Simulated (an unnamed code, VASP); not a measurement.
**Ga (Gallium) in two plane-wave programs**

One calculation is typed for both programs; each brings its own data sets. How far apart do they land? The cell is taken from a series of runs on this material, whose earlier steps may have relaxed, scaled, displaced or heated it; both programs get it as it stands.

Calculated with the unnamed code; plane waves, with VASP 6.6.1 beside it; PBE.

**1. Set-up**

It takes space group Cmce (No. 64, orthorhombic). Conventional cell: a = 4.643 Å, b = 7.771 Å, c = 4.512 Å, α = 90.00°, β = 90.00°, γ = 90.00°. Nearest to Ga lie 5 Ga at 2.53 to 2.77 Å.

**2. VASP: relaxation of cell and atoms, PBE**

The relaxed volume is the usual yardstick between codes: in a stiff, nearly cubic crystal its relative difference is about their pressure difference at one cell divided by the bulk modulus.

Lines of VASP's logs that name or quote its potential files are left out.

The input, INCAR:

```
SYSTEM = Ga
PREC = Accurate
ENCUT = 500
EDIFF = 1E-07
NELM = 120
ISMEAR = 1
SIGMA = 0.2
LREAL = .FALSE.
ALGO = Normal
GGA = PE
NBANDS = 32
LORBIT = 11
LWAVE = .FALSE.
LCHARG = .FALSE.
ISIF = 3
IBRION = 2
NSW = 80
EDIFFG = -0.005
LASPH = .TRUE.
GGA_COMPAT = .FALSE.
NELMIN = 4
```

The input, POSCAR:

```
Ga
1.0
    2.3215810000     -3.8857130000      0.0000000000
    2.3215810000      3.8857130000      0.0000000000
    0.0000000000      0.0000000000      4.5118310000
Ga
4
Direct
    0.8441825220      0.1558174780      0.0822166766
    0.6558174780      0.3441825220      0.5822166766
    0.1558174780      0.8441825220      0.9177833234
    0.3441825220      0.6558174780      0.4177833234
```

The input, KPOINTS:

```
Automatic mesh
0
Gamma
8 8 6
0 0 0
```

The projector-augmented-wave data sets are Ga_d (PBE family, release 64).

Launch:

```bash
$ mpirun -np 1 vasp_std
```

Numbers of over 12 decimals in the logs are rounded to 6 here.

Log:

```text
[banner, memory and clock lines left out]
running    1 mpi-ranks, on    1 nodes
 distrk:  each k-point on    1 cores,    1 groups
 distr:  one band on    1 cores,    1 groups

 POSCAR found type information on POSCAR Ga
 POSCAR found :  1 types and       4 ions
 LDA part: xc-table for (Slater+PW92), standard interpolation
 POSCAR, INCAR and KPOINTS ok, starting setup
 FFT: planning ... GRIDC
 FFT: planning ... GRID_SOFT
 FFT: planning ... GRID
 WAVECAR not read
 entering main loop
       N       E                     dE             d eps       ncg     rms          rms(c)
DAV:   1     0.352569737323E+03    0.35257E+03   -0.25532E+04  5448   0.296E+03
DAV:   2     0.292791008010E+02   -0.32329E+03   -0.31727E+03  5568   0.552E+02
DAV:   3    -0.105876497012E+02   -0.39867E+02   -0.39483E+02  6248   0.149E+02
DAV:   4    -0.116800229367E+02   -0.10924E+01   -0.10901E+01  5976   0.292E+01
DAV:   5    -0.117037353903E+02   -0.23712E-01   -0.23709E-01  6608   0.434E+00    0.237E+00
DAV:   6    -0.116322957921E+02    0.71440E-01   -0.19508E-01  6512   0.604E+00    0.131E+00
DAV:   7    -0.116191655292E+02    0.13130E-01   -0.57247E-02  7312   0.264E+00    0.301E-01
DAV:   8    -0.116184220044E+02    0.74352E-03   -0.13971E-02  5984   0.133E+00    0.473E-02
DAV:   9    -0.116185796337E+02   -0.15763E-03   -0.99740E-04  6056   0.341E-01    0.246E-02
DAV:  10    -0.116185910420E+02   -0.11408E-04   -0.22559E-04  6400   0.169E-01    0.573E-03
DAV:  11    -0.116185916048E+02   -0.56278E-06   -0.42565E-05  6384   0.819E-02    0.510E-03
DAV:  12    -0.116185911320E+02    0.47281E-06   -0.86443E-06  6504   0.333E-02    0.710E-04
DAV:  13    -0.116185912530E+02   -0.12100E-06   -0.96742E-07  7696   0.736E-03    0.401E-04
DAV:  14    -0.116185911616E+02    0.91348E-07   -0.33497E-08  3704   0.145E-03
   1 F= -.11618591E+02 E0= -.11618500E+02  d E =-.116186E+02
[...]
2 F= -.11618641E+02 E0= -.11618561E+02  d E =-.494905E-04
[...]
3 F= -.11618642E+02 E0= -.11618564E+02  d E =-.508886E-04
[...]
4 F= -.11618644E+02 E0= -.11618567E+02  d E =-.525006E-04
[...]
5 F= -.11618643E+02 E0= -.11618566E+02  d E =-.521863E-04
[...]
6 F= -.11618650E+02 E0= -.11618580E+02  d E =-.711161E-05
 ZBRENT: can't locate minimum, use default step
 trial-energy change:   -0.000007  1 .order   -0.000008   -0.000008   -0.000007
 step:   4.1437(harm=  7.1777)  dis= 0.00027  next Energy=   -11.618673 (dE=-0.294E-04)
 bond charge predicted
       N       E                     dE             d eps       ncg     rms          rms(c)
DAV:   1    -0.116190019284E+02   -0.35146E-03   -0.70245E-03  6504   0.603E-01    0.120E-01
DAV:   2    -0.116187823916E+02    0.21954E-03   -0.48067E-04  5968   0.369E-01    0.717E-02
DAV:   3    -0.116186524499E+02    0.12994E-03   -0.16210E-04  6880   0.198E-01    0.526E-03
DAV:   4    -0.116186599314E+02   -0.74815E-05   -0.81117E-05  5656   0.885E-02    0.448E-03
DAV:   5    -0.116186596908E+02    0.24062E-06   -0.44734E-06  7224   0.212E-02    0.257E-03
DAV:   6    -0.116186596707E+02    0.20163E-07   -0.46423E-07  5040   0.120E-02
   7 F= -.11618660E+02 E0= -.11618610E+02  d E =-.163227E-04
 curvature:  -2.68 expect dE=-0.740E-05 dE for cont linesearch -0.136E-07
 trial: gam= 0.35804 g(F)=  0.662E-08 g(S)=  0.276E-05 ort =-0.203E-06 (trialstep = 0.166E+01)
 search vector abs. value=  0.365E-05
 reached required accuracy - stopping structural energy minimisation
```

OUTCAR, selected parts (step 2):

```text
ion  position               nearest neighbor table
   1  0.844  0.156  0.082-   3 2.53   2 2.69   2 2.69   4 2.77   4 2.77   3 2.84   3 2.84
   2  0.656  0.344  0.582-   4 2.53   1 2.69   1 2.69   3 2.77   3 2.77   4 2.84   4 2.84
   3  0.156  0.844  0.918-   1 2.53   4 2.69   4 2.69   2 2.77   2 2.77   1 2.84   1 2.84
   4  0.344  0.656  0.418-   2 2.53   3 2.69   3 2.69   1 2.77   1 2.77   2 2.84   2 2.84

  LATTYP: Found a base centered orthorhombic cell.
 ALAT       =     4.6431620000
 B/A-ratio  =     1.6737356999
 C/A-ratio  =     0.9717151803

 Subroutine GETGRP returns: Found  8 space group operations
 (whereof  4 operations were pure point group operations)

The static configuration has the point symmetry C_2h.
 The point group associated with its full space group is D_2h.

 Found     84 irreducible k-points:

   k-points           NKPTS =     84   k-points in BZ     NKDIM =     84   number of bands    NBANDS=     32

   dimension x,y,z NGX =    36 NGY =   36 NGZ =   36
   dimension x,y,z NGXF=    72 NGYF=   72 NGZF=   72

   ENCUT  =  500.0 eV  36.75 Ry    6.06 a.u.   8.25  8.25  8.23*2*pi/ulx,y,z

   NELECT =      52.0000    total number of electrons

 k-points in reciprocal lattice and weights: Automatic mesh
   0.00000000  0.00000000  0.00000000       0.003
   0.12500000 -0.00000000  0.00000000       0.010
   0.25000000 -0.00000000  0.00000000       0.010
   0.37500000 -0.00000000  0.00000000       0.010
   0.50000000 -0.00000000  0.00000000       0.005
   0.12500000  0.12500000  0.00000000       0.005
   0.25000000  0.12500000  0.00000000       0.010
   0.37500000  0.12500000  0.00000000       0.010
   0.50000000  0.12500000  0.00000000       0.010
[...]
-0.37500000  0.37500000  0.50000000       0.005
   0.50000000  0.50000000  0.50000000       0.003

 average (electrostatic) potential at core
       1 -65.7493       2 -65.7493       3 -65.7493       4 -65.7493

 E-fermi :   4.6876

 k-point     1 :       0.0000    0.0000    0.0000
  band No.  band energies     occupation
    ...
     22       0.6324      2.00000
     23       1.2488      2.00000
     24       2.5078      2.00000
     25       2.9401      2.00000
     26       3.9747      2.00001
     27       5.5048     -0.00000
     28       5.5284     -0.00000
     29       5.6629     -0.00000
     30       9.4982      0.00000
     31      10.0603      0.00000
    ...

 k-point     2 :       0.1250   -0.0000    0.0000
  band No.  band energies     occupation
    ...
     23       1.1719      2.00000
     24       1.3183      2.00000
     25       3.5619      2.00000
     26       4.3739      2.04908
     27       4.5398      1.94539
     28       6.1782     -0.00000
     29       7.2848     -0.00000
     30       8.8105      0.00000
     31       8.8834      0.00000
     32      10.8199      0.00000

 k-point     3 :       0.2500   -0.0000    0.0000
  band No.  band energies     occupation
    ...
     22      -0.9647      2.00000
     23       1.0114      2.00000
     24       1.4336      2.00000
     25       3.1645      2.00000
     26       3.7466      2.00000
     27       6.2454     -0.00000
     28       6.9597     -0.00000
     29       7.3485     -0.00000
     30       7.9025     -0.00000
     31       9.3990      0.00000
    ...

  Total        0.0072834     -0.0132441      0.0000807      0.0000000      0.0000000      0.0000000
  in kB        0.1431532     -0.2603077      0.0015863      0.0000000      0.0000000      0.0000000
  external PRESSURE =      -0.0385227 kB  Pullay stress =       0.0000000 kB

  energy-cutoff  :      500.00
  volume of cell :       81.52
      direct lattice vectors                 reciprocal lattice vectors
     2.324674352 -3.889310224  0.000000000     0.215083889 -0.128557500  0.000000000
     2.324674352  3.889310224 -0.000000000     0.215083889  0.128557500  0.000000000
     0.000000000  0.000000000  4.507969527     0.000000000  0.000000000  0.221829361

 POSITION                                       TOTAL-FORCE (eV/Angst)
 -----------------------------------------------------------------------------------
      2.32467     -2.67800      0.37063         0.000000     -0.000183     -0.000026
      2.32467     -1.21131      2.62461         0.000000      0.000183     -0.000026
      2.32467      2.67800      4.13734         0.000000      0.000183      0.000026
      2.32467      1.21131      1.88335         0.000000     -0.000183      0.000026
 -----------------------------------------------------------------------------------
    total drift:                                0.000000      0.000000      0.000000

  FREE ENERGIE OF THE ION-ELECTRON SYSTEM (eV)
  ---------------------------------------------------
  free  energy   TOTEN  =       -11.6186596707 eV

  energy  without entropy=      -11.6185099570  energy(sigma->0) =      -11.61860977

 reached required accuracy - stopping structural energy minimisation

 total charge
# of ion       s       p       d       tot
------------------------------------------
    1        0.963   0.675   9.952  11.591
    2        0.963   0.675   9.952  11.591
    3        0.963   0.675   9.952  11.591
    4        0.963   0.675   9.952  11.591
--------------------------------------------------
tot          3.854   2.702  39.809  46.365

[... 3 further parts left out ...]
```

**3. The unnamed code: relaxation of cell and atoms, PBE**

The unnamed code runs on its default PAW (the set named soft_2) files.

The same cell, functional, mesh and smearing now go to the unnamed code, which takes its cutoff from its data sets.

The input, input.yaml:

```yaml
crystal:
  lattice:
    - [2.3215814631, -3.8857129356, 0.0]
    - [2.3215814631, 3.8857129356, 0.0]
    - [0.0, 0.0, 4.5118305571]
  atoms:
    - { symbol: Ga, position: [0.8441825409, 0.1558174591, 0.0822166785] }
    - { symbol: Ga, position: [0.6558174591, 0.3441825409, 0.5822166785] }
    - { symbol: Ga, position: [0.1558174591, 0.8441825409, 0.9177833215] }
    - { symbol: Ga, position: [0.3441825409, 0.6558174591, 0.4177833215] }
kpoints:
  mp_grid: { grid: [8, 8, 6] }
hamiltonian:
  xc: pbe
scf:
  occupations: { method: methfessel_paxton, width: 0.2 }
output:
  forces: true
  stress: true
  eigenvalues: true
relax:
  adjacent_minimum: "off"
  f_tol: 0.001
  max_steps: 60
  cell: { stress_tol: 0.01 }
```

Launch:

```bash
$ dft run input.yaml --threads 16 --pin off --max-ram 92160MiB --backend cuda --events-out ev --progress --plain --runs-dir out --max-vram 78GiB
```

Log:

```text
Engine: dft, aarch64-unknown-linux-gnu
Pseudopotentials: kind: paw
Pseudopotential: Ga, paw, valence charge 13, recommended cutoff 420 eV (normal), Ga.paw
Functional definition: PBE
  parameter kappa = 0.804
  parameter beta = 0.066725
  exchange = pbe_x(kappa = kappa, mu = beta*pi^2/3)
  correlation = pbe_c(beta = beta)
[...]
Crystal: 4 atoms, lattice volume = 81.402 Å³
Basis set: ecut = 420 eV, 1597 PW (Γ), exchange–correlation on 64×64×64 points (8 copies of the dense FFT grid, shifted against one another)
Bands: 32, of which v1, the nominal top of the filled ones, is band 26 counted from 1 (25 counted from 0)
Symmetry: 8 space group operations
Space group: Cmce (ITA 64), of the structure as read, at distance tolerance 4.3e-5 Å
k-points: 84 of 384
Non-local potential: Ga, projectors of the file, l = 0: 2, l = 1: 2, l = 2: 3, l = 3: 1
PAW form: soft (Blöchl's): semilocal exchange-correlation on the pseudo side does not see the compensation charge
PAW one-centre angular grid: Ga, 590 points (default); XC on 64 Gauss nodes
Initial density: superposition of atomic densities (neutral atoms: chi_scale 0, normalization atom), corrected by the library's trained network
Initial wavefunctions: pseudopotential atomic-orbital guess
[...]
Functional: x = pbe(κ = 0.804, μ = 0.219515), c = pbe(β = 0.066725)
SCF iter   1: F=—  HF=-15132.073171 eV  |F-HF|=—  |Δ(HF+E_count)|=         —  Δρ=1.29e-3  dr2=1.49e-3  ethr=1.77e-3  ⟨swp⟩=5.1  Hψ=9455  notcnv=0
preconditioner: auto → Kerker (q_TF=auto, 2.532 Å⁻¹)  [metal: Δε(μ)=0.022 eV  Ē_g=15.977 eV  σ=0.200 eV  W_gap=0.09  n_scr=20 (ndim 8)  ℏωp=29.7 eV  f_vac=0.008  D(μ)=1.13/eV (n_scr^D=6)]
SCF iter   2: F=—  HF=-15132.071500 eV  |F-HF|=—  |Δ(HF+E_count)|=   1.67e-3  S|Δr|=    0.00e0  Δρ=9.00e-4  dr2=6.67e-4  ethr=2.87e-6  ⟨swp⟩=2.0  Hψ=5461  notcnv=0
[...]
SCF iter   7: F=-15132.071570 eV  HF=-15132.071570 eV  |F-HF|=3.22e-8  |Δ(HF+E_count)|=   4.49e-9  S|Δr|=    0.00e0  Δρ=8.51e-6  dr2=3.99e-8  ethr=1.92e-10  ⟨swp⟩=5.2  Hψ=12285  notcnv=0
SCF 1 converged in 7 iterations: F = -15132.071570 eV  dr2 = 3.99e-8
  greatest PAW one-centre occupation: 0.994 electrons in one spin orbital (limit 2), on the Ga atom at site 3 (counted from 0), in its partial waves of l = 2
relax step   1: F+E_penalty+E_count = -15132.07157013 eV  Δ(F+E_penalty+E_count) = +0.000e0 eV  max|allowed force component| = 6.103e-3 eV/Å  Δτ_max = 0.0000 Å  P = -0.034 GPa  Ω = 81.402 Å³  (7 SCF iters, dr2 threshold 1.00e-7 eV, accepted)
[...]
relax step   2: F+E_penalty+E_count = -15132.07161179 eV  Δ(F+E_penalty+E_count) = -4.165e-5 eV  max|allowed force component| = 5.804e-4 eV/Å  Δτ_max = 0.0007 Å  P = -0.014 GPa  Ω = 81.362 Å³  energy of the carried Pulay correction = +1.128e-5 eV  (4 SCF iters, dr2 threshold 1.25e-8 eV, accepted)
[...]
relax step   3: F+E_penalty+E_count = -15132.07163889 eV  Δ(F+E_penalty+E_count) = -2.711e-5 eV  max|allowed force component| = 1.363e-3 eV/Å  Δτ_max = 0.0004 Å  P = +0.009 GPa  Ω = 81.325 Å³  energy of the carried Pulay correction = +2.155e-5 eV  (5 SCF iters, dr2 threshold 2.80e-9 eV, accepted)
[...]
relax step   4: F+E_penalty+E_count = -15132.07163452 eV  Δ(F+E_penalty+E_count) = +4.373e-6 eV  max|allowed force component| = 1.521e-4 eV/Å  Δτ_max = 0.0005 Å  P = -0.008 GPa  Ω = 81.359 Å³  energy of the carried Pulay correction = +1.225e-5 eV  (5 SCF iters, dr2 threshold 1.53e-9 eV, accepted)
[...]
relax step   5: F+E_penalty+E_count = -15132.07162825 eV  Δ(F+E_penalty+E_count) = +6.272e-6 eV  max|allowed force component| = 1.509e-4 eV/Å  Δτ_max = 0.0000 Å  P = -0.008 GPa  Ω = 81.359 Å³  stress off target by 8.07e-3 GPa  SCF on the basis re-selected at this cell (its energy is not comparable with the rows above)  (7 SCF iters)
basis re-selected at this cell: Δ(F+E_penalty+E_count) = +6.272e-6 eV, ΔP = -0.000 GPa vs the last step (what re-selecting the basis moved, of the pressure what is left beyond the Pulay correction that the steps carried, after the strain that the cell walked since its last selection, with what the two solves' SCF thresholds leave and, on support functions, any second-order correction that the steps lacked; it is no m [...]
SCF converged after 7 iterations
Stability not checked: this state was not tested for a lower state beside it, because cold or Methfessel-Paxton smearing, or corrected tetrahedra, fill the levels in a way that the test cannot read (fill_not_monotonic; see scf.lower_state_search)
Free energy (F): -15132.071628 eV
Harris-Foulkes:  -15132.071628 eV  (|F-HF|=3.64e-12)
Internal energy: -15132.071501 eV  (E = F + TS)
E sigma→0 (E₀):  -15132.071596 eV
Entropy (-TS):   -0.000128 eV (-0.032 meV/atom)
Fermi energy:    8.567164 eV
--- Per-component energies (eV) ---
  E_band       = -201.243634
  E_kinetic    = 459.783322
  E_local      = -7694.629367  (includes V_loc(G=0)·N_el)
  E_nonlocal   = 1690.420194
  E_hartree    = 3601.620488
  E_xc         = -276.779188
  E_vxc        = -231.956892  (∫ρ·V_xc dr)
  E_paw        = -7945.378236  (= ΣΔE_a)
  E_vpaw       = -1628.101352  (= ΣTr[D̂ρ^β])
  E_aug_tail   = -0.000453  (compensation charges beyond the density's cutoff)
  E_ewald      = -4967.108261
  E_smearing   = -0.000128  (= −TS)
  E_closure    = 0.000000  (closes the sum)
  Σ components = -15132.071628   (vs F -15132.071628, Δ=0.00e0)
--- Forces (eV/Å), atoms counted from 1 ---
  atom   1  Ga    -0.00000000    -0.00015086    -0.00002005
  atom   2  Ga    -0.00000000     0.00015086    -0.00002005
  atom   3  Ga    -0.00000000     0.00015086     0.00002005
  atom   4  Ga    -0.00000000    -0.00015086     0.00002005
  max |Σ_I F_I| component: 5.55e-17 eV/Å
--- Stress (GPa, compression-positive) ---
       -0.008068       0.000000       0.000000
        0.000000      -0.008057       0.000000
        0.000000       0.000000      -0.006570
  P = ⅓ Tr σ = -0.0076 GPa (-0.076 kbar)
--- Band table (eV; the first three rows and the last of 84) ---
  k-point 0: bands = [... 22 lower, 5.1352, 6.3836, 6.8147, 7.8619, 9.4031, 9.4053, 9.5381, 13.3894, ... 2 higher]
  k-point 1: bands = [... 22 lower, 6.5707, 6.7353, 7.0245, 7.9968, 9.1666, 9.5890, 10.0528, 12.2428, ... 2 higher]
  k-point 2: bands = [... 22 lower, 7.1269, 7.6322, 8.0194, 8.3244, 9.0262, 9.4008, 10.0165, 11.9248, ... 2 higher]
  k-point 83: bands = [... 22 lower, 3.3428, 3.3428, 7.3289, 7.3289, 7.4376, 7.4376, 15.3461, 15.3461, ... 2 higher]
--- Relaxed structure (4 steps of the walk, 4 accepted, 1 SCFs on fresh bases) ---
  F+E_penalty+E_count = -15132.07162825 eV   max|allowed force component| = 1.509e-4 eV/Å   (the final SCF, on the basis selected at the relaxed cell)
  cell:  # Å, volume = 81.3585 Å³
    - [2.325312, -3.884926, 0.0]
    - [2.325312, 3.884926, 0.0]
    - [0.0, 0.0, 4.503073]
  atoms:
    - { symbol: Ga, position: [0.844258, 0.155742, 0.082452] }
    - { symbol: Ga, position: [0.655742, 0.344258, 0.582452] }
    - { symbol: Ga, position: [0.155742, 0.844258, 0.917548] }
    - { symbol: Ga, position: [0.344258, 0.655742, 0.417548] }
```

Wall time 3.3 s (1 × NVIDIA GB200 (shared by up to 2 runs) with 16 threads of Arm Neoverse V2, shared host); peak memory 1.1 GiB.

**4. Comparison**

Known differences besides the potentials themselves: the cutoff is 420 eV in the unnamed code and 500 eV in VASP; the unnamed code adds a Pulay correction to the stress that steers its cell, VASP none. Total energies have different zeros and are not compared.

Compared:

| quantity | unnamed code | VASP | difference |
| --- | --- | --- | --- |
| volume (Å³) | 81.36 | 81.52 | -0.19 % |
| edge a after relaxation, in the typed setting (Å) | 4.528 | 4.531 | -0.08 % |
| edge c after relaxation, in the typed setting (Å) | 4.503 | 4.508 | -0.11 % |

**5. Results**

| Property | Result |
| --- | --- |
| difference in volume (relaxation of cell and atoms, PBE) | -0.19 % |

What this shows: The difference in volume is -0.19 % (relaxation of cell and atoms, PBE), within the 1.2 % picked in this series as the mark of a large difference, as far as the stopping tolerances let one tell. Such differences can come from data sets, numerical settings and the points named under the comparisons, not from the functional's error against experiment.

[Lines on the potential files, build, host, timing and source positions are cut from VASP's logs without a mark.]

[Logs are printed without paths, hosts, clocks, repeated set-up lines and the standing remarks that a program may print on its own settings, such as how far it seeks lower states.]

[Hosts, paths, dates, database ids (printed as entryN), source tags and the programs' standing remarks are cut or masked in the printed files.]

[VASP runs that did not converge can be left out without a line of their own.]
